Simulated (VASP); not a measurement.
# ScCd (Pm-3m) in VASP: further runs

ScCd is run at these levels: PBEsol; tasks: single point.

Everything below comes from runs of VASP 6.6.1. Logs are shortened: lines on timing, memory, paths and dates and some standing lists are left out, and cuts for length are marked.

**1. The cell of the first run**

Symmetry: Pm-3m, No. 221, cubic system. The conventional cell has a = 3.471 Å, b = 3.471 Å, c = 3.471 Å, α = 90.00°, β = 90.00°, γ = 90.00°. Sc (site symmetry m-3m) has 8 Cd at 3.01 Å and 6 Sc at 3.47 Å within 4.0 Å. Cd (site symmetry m-3m) has 8 Sc at 3.01 Å and 6 Cd at 3.47 Å within 4.0 Å.

**2. Single point, PBEsol**

INCAR

```
SYSTEM = ScCd
PREC     = Accurate       ! precision mode
ENCUT    = 520            ! plane-wave cutoff, eV
EDIFF    = 1E-6           ! SCF threshold, eV
ISMEAR   = -1             ! smearing method
SIGMA    = 0.1            ! smearing width, eV
LREAL    = .FALSE.        ! projectors in reciprocal space
LASPH    = .TRUE.         ! aspherical terms in the spheres
NELM     = 60             ! most SCF steps
ALGO     = Normal         ! electronic algorithm
ISIF     = 2              ! what is computed and relaxed
LWAVE    = .FALSE.        ! write WAVECAR
LCHARG   = .FALSE.        ! write CHGCAR
GGA      = PS             ! functional
NBANDS   = 18             ! bands
```

KPOINTS

```
Automatic mesh
0
G
  14 14 14
  0 0 0
```

POSCAR

```
ScCd
1.0
    3.4706178851      0.0000000000      0.0000000000
    0.0000000000      3.4706178851      0.0000000000
    0.0000000000      0.0000000000      3.4706178851
Sc Cd
1 1
Direct
    0.5000000000      0.5000000000      0.5000000000
    0.0000000000      0.0000000000      0.0000000000
```

Potentials or basis: VASP PAW PBE potentials, release 64 (Sc_sv, Cd).

Launch:

```console
$ cat potpaw_PBE.64/Sc_sv/POTCAR potpaw_PBE.64/Cd/POTCAR > POTCAR
$ mpirun -np 1 vasp_std > vasp.out
```

OUTCAR:

```text
SYSTEM = ScCd
   PREC = Accurate
   ENCUT = 520
   EDIFF = 1E-6
   ISMEAR = -1
   LREAL = .FALSE.
   LASPH = .TRUE.
   NELM = 60
   ISIF = 2
   GGA = PS

 ion  position               nearest neighbor table
   1  0.500  0.500  0.500-   2 3.01   2 3.01   2 3.01   2 3.01   2 3.01   2 3.01   2 3.01   2 3.01

   2  0.000  0.000  0.000-   1 3.01   1 3.01   1 3.01   1 3.01   1 3.01   1 3.01   1 3.01   1 3.01

  LATTYP: Found a simple cubic cell.
 ALAT       =     3.4706178851

  Lattice vectors:

 A1 = (   3.4706178851,   0.0000000000,   0.0000000000)
 A2 = (   0.0000000000,   3.4706178851,   0.0000000000)
 A3 = (   0.0000000000,   0.0000000000,   3.4706178851)

Analysis of symmetry for initial positions (statically):
=====================================================================
 Subroutine PRICEL returns:
 Original cell was already a primitive cell.

 Routine SETGRP: Setting up the symmetry group for a
 simple cubic supercell.

 Subroutine GETGRP returns: Found 48 space group operations
 (whereof 48 operations were pure point group operations)
 out of a pool of 48 trial point group operations.

The static configuration has the point symmetry O_h .

Analysis of symmetry for dynamics (positions and initial velocities):
=====================================================================
 Subroutine PRICEL returns:
 Original cell was already a primitive cell.

 Routine SETGRP: Setting up the symmetry group for a
 simple cubic supercell.

 Subroutine GETGRP returns: Found 48 space group operations
 (whereof 48 operations were pure point group operations)
 out of a pool of 48 trial point group operations.

The dynamic configuration has the point symmetry O_h .

 Subroutine INISYM returns: Found 48 space group operations
 (whereof 48 operations are pure point group operations),
 and found     1 'primitive' translations

----------------------------------------------------------------------------------------

                                     Primitive cell

  volume of cell :      41.8042

  direct lattice vectors                    reciprocal lattice vectors
     3.470617885  0.000000000  0.000000000     0.288133132  0.000000000  0.000000000
     0.000000000  3.470617885  0.000000000     0.000000000  0.288133132  0.000000000
     0.000000000  0.000000000  3.470617885     0.000000000  0.000000000  0.288133132

  length of vectors
     3.470617885  3.470617885  3.470617885     0.288133132  0.288133132  0.288133132

  position of ions in fractional coordinates (direct lattice)
     0.500000000  0.500000000  0.500000000
     0.000000000  0.000000000  0.000000000

  ion indices of the primitive-cell ions
   primitive index   ion index
                 1           1
                 2           2

----------------------------------------------------------------------------------------

 KPOINTS: Automatic mesh

Automatic generation of k-mesh.
 Grid dimensions read from file:
 generate k-points for:   14   14   14

 Generating k-lattice:

  Cartesian coordinates                     Fractional coordinates (reciprocal lattice)
     0.020580938  0.000000000  0.000000000     0.071428571  0.000000000  0.000000000
     0.000000000  0.020580938  0.000000000     0.000000000  0.071428571  0.000000000
     0.000000000  0.000000000  0.020580938     0.000000000  0.000000000  0.071428571

  Length of vectors
     0.020580938  0.020580938  0.020580938

  Shift w.r.t. Gamma in fractional coordinates (k-lattice)
     0.000000000  0.000000000  0.000000000

 Subroutine IBZKPT returns following result:
 ===========================================

 Found    120 irreducible k-points:

 Following reciprocal coordinates:
            Coordinates               Weight
  0.000000  0.000000  0.000000      1.000000
  0.071429  0.000000  0.000000      6.000000
  0.142857  0.000000  0.000000      6.000000
  0.214286  0.000000  0.000000      6.000000
  0.285714  0.000000  0.000000      6.000000
  0.357143  0.000000  0.000000      6.000000
[... 16 lines left out ...]
  0.285714  0.214286  0.000000     24.000000
  0.357143  0.214286  0.000000     24.000000
 [... further k-points ...]
   k-points           NKPTS =    120   k-points in BZ     NKDIM =    120   number of bands    NBANDS=     18
   number of dos      NEDOS =    301   number of ions     NIONS =      2
   total plane-waves  NPLWV =  21952
   dimension x,y,z NGX =    28 NGY =   28 NGZ =   28
   dimension x,y,z NGXF=    56 NGYF=   56 NGZF=   56
   ions per type =               1   1
   NGX,Y,Z   is equivalent  to a cutoff of  13.41, 13.41, 13.41 a.u.
   NGXF,Y,Z  is equivalent  to a cutoff of  26.82, 26.82, 26.82 a.u.
 SYSTEM =  ScCd
   PREC   = accura    normal or accurate (medium, high low for compatibility)
   ISTART =      0    job   : 0-new  1-cont  2-samecut
   ICHARG =      2    charge: 1-file 2-atom 10-const
   ISPIN  =      1    spin polarized calculation?
   LNONCOLLINEAR =      F non collinear calculations
   LSORBIT =      F    spin-orbit coupling
   LASPH  =      T    aspherical Exc in radial PAW
   ENCUT  =  520.0 eV  38.22 Ry    6.18 a.u.   6.45  6.45  6.45*2*pi/ulx,y,z
   NELM   =     60;   NELMIN=  2; NELMDL= -5     # of ELM steps
   EDIFF  = 0.1E-05   stopping-criterion for ELM
   LREAL  =      F    real-space projection
   EDIFFG = 0.1E-04   stopping-criterion for IOM
   NSW    =      0    number of steps for IOM
   IBRION =     -1    ionic relax: 0-MD 1-quasi-New 2-CG
   NFREE  =      0    steps in history (QN), initial steepest desc. (CG)
   ISIF   =      2    stress and relaxation
   ISYM   =      2    0-nonsym 1-usesym 2-fastsym
   POTIM  = 0.5000    time-step for ionic-motion
   TEBEG  =    0.0;   TEEND  =   0.0 temperature during run
   PSTRESS=    0.0 pullay stress
   NELECT =      23.0000    total number of electrons
   NUPDOWN=      -1.0000    fix difference up-down
   EMIN   =  10.00;   EMAX   =-10.00  energy-range for DOS
   EFERMI =   0.00;   METHOD = LEGACY
   ISMEAR =    -1;   SIGMA  =   0.10  broadening in eV -4-tet -1-fermi 0-gaus
   EFERMI_NEDOS =   21; number of points for ismear=-14 and -15
   IALGO  =     38    algorithm
   IMIX   =      4    mixing-type and parameters
     AMIX     =   0.40;   BMIX     =  1.00
     AMIX_MAG =   1.60;   BMIX_MAG =  1.00
  volume/ion in A,a.u.               =      20.90       141.05
  Fermi-wavevector in a.u.,A,eV,Ry     =   1.341459  2.534989 24.483840  1.799511
  Thomas-Fermi vector in A             =   2.469691
   LORBIT       =      0    0 simple, 1 ext, 2 COOP (PROOUT), +10 PAW based schemes
   GGA     = PS    functional components
   LHFCALC =     F    Hartree Fock is set to
   AEXX    =    0.0000 exact exchange contribution
   IVDW    =     0    specifies the selected vdW correction
   LEPSILON=     F    determine dielectric tensor
   LRPA    =     F    only Hartree local field effects (RPA)
 non-spin polarized calculation
  energy-cutoff  :      520.00
  volume of cell :       41.80
 maximum number of plane-waves:      1145
 NGX is ok and might be reduce to    28
   NGX = 13   NGY = 13   NGZ = 13

 number of electron      23.0000009 magnetization

 Free energy of the ion-electron system (eV)
  ---------------------------------------------------
  ext. energy  EPLUGINS =         0.00000000
  ---------------------------------------------------
  free energy    TOTEN  =        -8.50188133 eV

  energy without entropy =       -8.43594815  energy(sigma->0) =       -8.46891474

 E-fermi :   3.8065     XC(G=0): -11.0458

 val. band max:        3.7883274333   @ k =   0.2143   0.2143   0.1429
 cond. band min:       3.8128475637   @ k =   0.2857   0.2143   0.2143
 fundamental gap:      0.0245201304
 Fermi energy:         3.8065006049

 k-point     1 :       0.0000    0.0000    0.0000
  band No.  band energies     occupation
      1     -45.8254      2.00000
      2     -24.4909      2.00000
      3     -24.4909      2.00000
      4     -24.4909      2.00000
      5      -5.1150      2.00000
      6      -5.1150      2.00000
[... 10 lines left out ...]
     17       8.9690      0.00000
     18       8.9690      0.00000

 k-point     2 :       0.0714    0.0000    0.0000
  band No.  band energies     occupation
      1     -45.8249      2.00000
      2     -24.4974      2.00000
      3     -24.4905      2.00000
      4     -24.4905      2.00000
      5      -5.1098      2.00000
      6      -5.0942      2.00000
[... 10 lines left out ...]
     17       9.1921      0.00000
     18       9.1921      0.00000

 k-point     3 :       0.1429    0.0000    0.0000
  band No.  band energies     occupation
      1     -45.8235      2.00000
      2     -24.5155      2.00000
      3     -24.4892      2.00000
      4     -24.4892      2.00000
      5      -5.0952      2.00000
      6      -5.0373      2.00000
[... 10 lines left out ...]
     17       9.7562      0.00000
     18       9.7562      0.00000

 k-point     4 :       0.2143    0.0000    0.0000
  band No.  band energies     occupation
      1     -45.8215      2.00000
      2     -24.5415      2.00000
      3     -24.4873      2.00000
      4     -24.4873      2.00000
      5      -5.0741      2.00000
      6      -4.9584      2.00000
[... 10 lines left out ...]
     17      10.5189      0.00000
     18      10.5189      0.00000

 k-point     5 :       0.2857    0.0000    0.0000
  band No.  band energies     occupation
      1     -45.8193      2.00000
      2     -24.5703      2.00000
      3     -24.4853      2.00000
      4     -24.4853      2.00000
      5      -5.0504      2.00000
      6      -4.8742      2.00000
[... 10 lines left out ...]
     17      11.4079      0.00000
     18      11.4079      0.00000

 k-point     6 :       0.3571    0.0000    0.0000
  band No.  band energies     occupation
      1     -45.8173      2.00000
      2     -24.5960      2.00000
      3     -24.4834      2.00000
      4     -24.4834      2.00000
      5      -5.0289      2.00000
      6      -4.8008      2.00000
[... 307 lines left out ...]
 k-point    21 :       0.5000    0.1429    0.0000
  band No.  band energies     occupation
      1     -45.8137      2.00000
      2     -24.6164      2.00000
      3     -24.5043      2.00000
      4     -24.4793      2.00000
      5      -4.9674      2.00000
      6      -4.8386      2.00000
[... 10 lines left out ...]
     17      11.6427      0.00000
     18      12.8155      0.00000

 k-point    22 :       0.2143    0.2143    0.0000
  band No.  band energies     occupation
      1     -45.8178      2.00000
      2     -24.5389      2.00000
      3     -24.5338      2.00000
      4     -24.4833      2.00000
      5      -4.9975      2.00000
      6      -4.8339      2.00000
[... 10 lines left out ...]
     17       8.7552      0.00000
     18      11.4997      0.00000

 k-point    23 :       0.2857    0.2143    0.0000
  band No.  band energies     occupation
      1     -45.8156      2.00000
      2     -24.5644      2.00000
      3     -24.5332      2.00000
      4     -24.4809      2.00000
      5      -4.9742      2.00000
      6      -4.8367      2.00000
[... 10 lines left out ...]
     17       9.0854      0.00000
     18      12.1489      0.00000

 k-point    24 :       0.3571    0.2143    0.0000
  band No.  band energies     occupation
      1     -45.8137      2.00000
      2     -24.5892      2.00000
      3     -24.5306      2.00000
      4     -24.4788      2.00000
      5      -4.9565      2.00000
      6      -4.8810      2.00000
[... 10 lines left out ...]
     17       9.6327      0.00000
     18      12.8982      0.00000

 [... further k-points ...]
[... 5 lines left out ...]
  --------------------------------------------------------------------------------------
  -------------------------------------------------------------------------------------
  Total        0.2903519      0.2903519      0.2903519      0.0000000      0.0000000     -0.0000000
  in kB       11.1279424     11.1279424     11.1279424      0.0000000      0.0000000     -0.0000000
  external PRESSURE =      11.1279424 kB  Pullay stress =       0.0000000 kB

 VOLUME and BASIS-vectors are now :
 -----------------------------------------------------------------------------
  energy-cutoff  :      520.00
  volume of cell :       41.80
      direct lattice vectors                 reciprocal lattice vectors
     3.470617885  0.000000000  0.000000000     0.288133132  0.000000000  0.000000000
     0.000000000  3.470617885  0.000000000     0.000000000  0.288133132  0.000000000
     0.000000000  0.000000000  3.470617885     0.000000000  0.000000000  0.288133132

 POSITION                                       TOTAL-FORCE (eV/Angst)
 -----------------------------------------------------------------------------------
      1.73531      1.73531      1.73531         0.000000      0.000000      0.000000
      0.00000      0.00000      0.00000         0.000000      0.000000      0.000000
 -----------------------------------------------------------------------------------
    total drift:                               -0.000000      0.000000      0.000000

  FREE ENERGIE OF THE ION-ELECTRON SYSTEM (eV)
  ---------------------------------------------------
  free  energy   TOTEN  =        -8.5018813337 eV

  energy  without entropy=       -8.4359481546  energy(sigma->0) =       -8.46891474
```

Run time: 61 s. Hardware: 1 thread of Intel Xeon 6975P-C, shared host; peak memory 0.23 GiB.

What came out:

```
Free energy : -8.5019 eV
Pressure    : 1.1 GPa
```

Caveat: the PAW data sets were made with another functional, which shifts forces and pressure a little.

(Continued in part 2 of 2.)
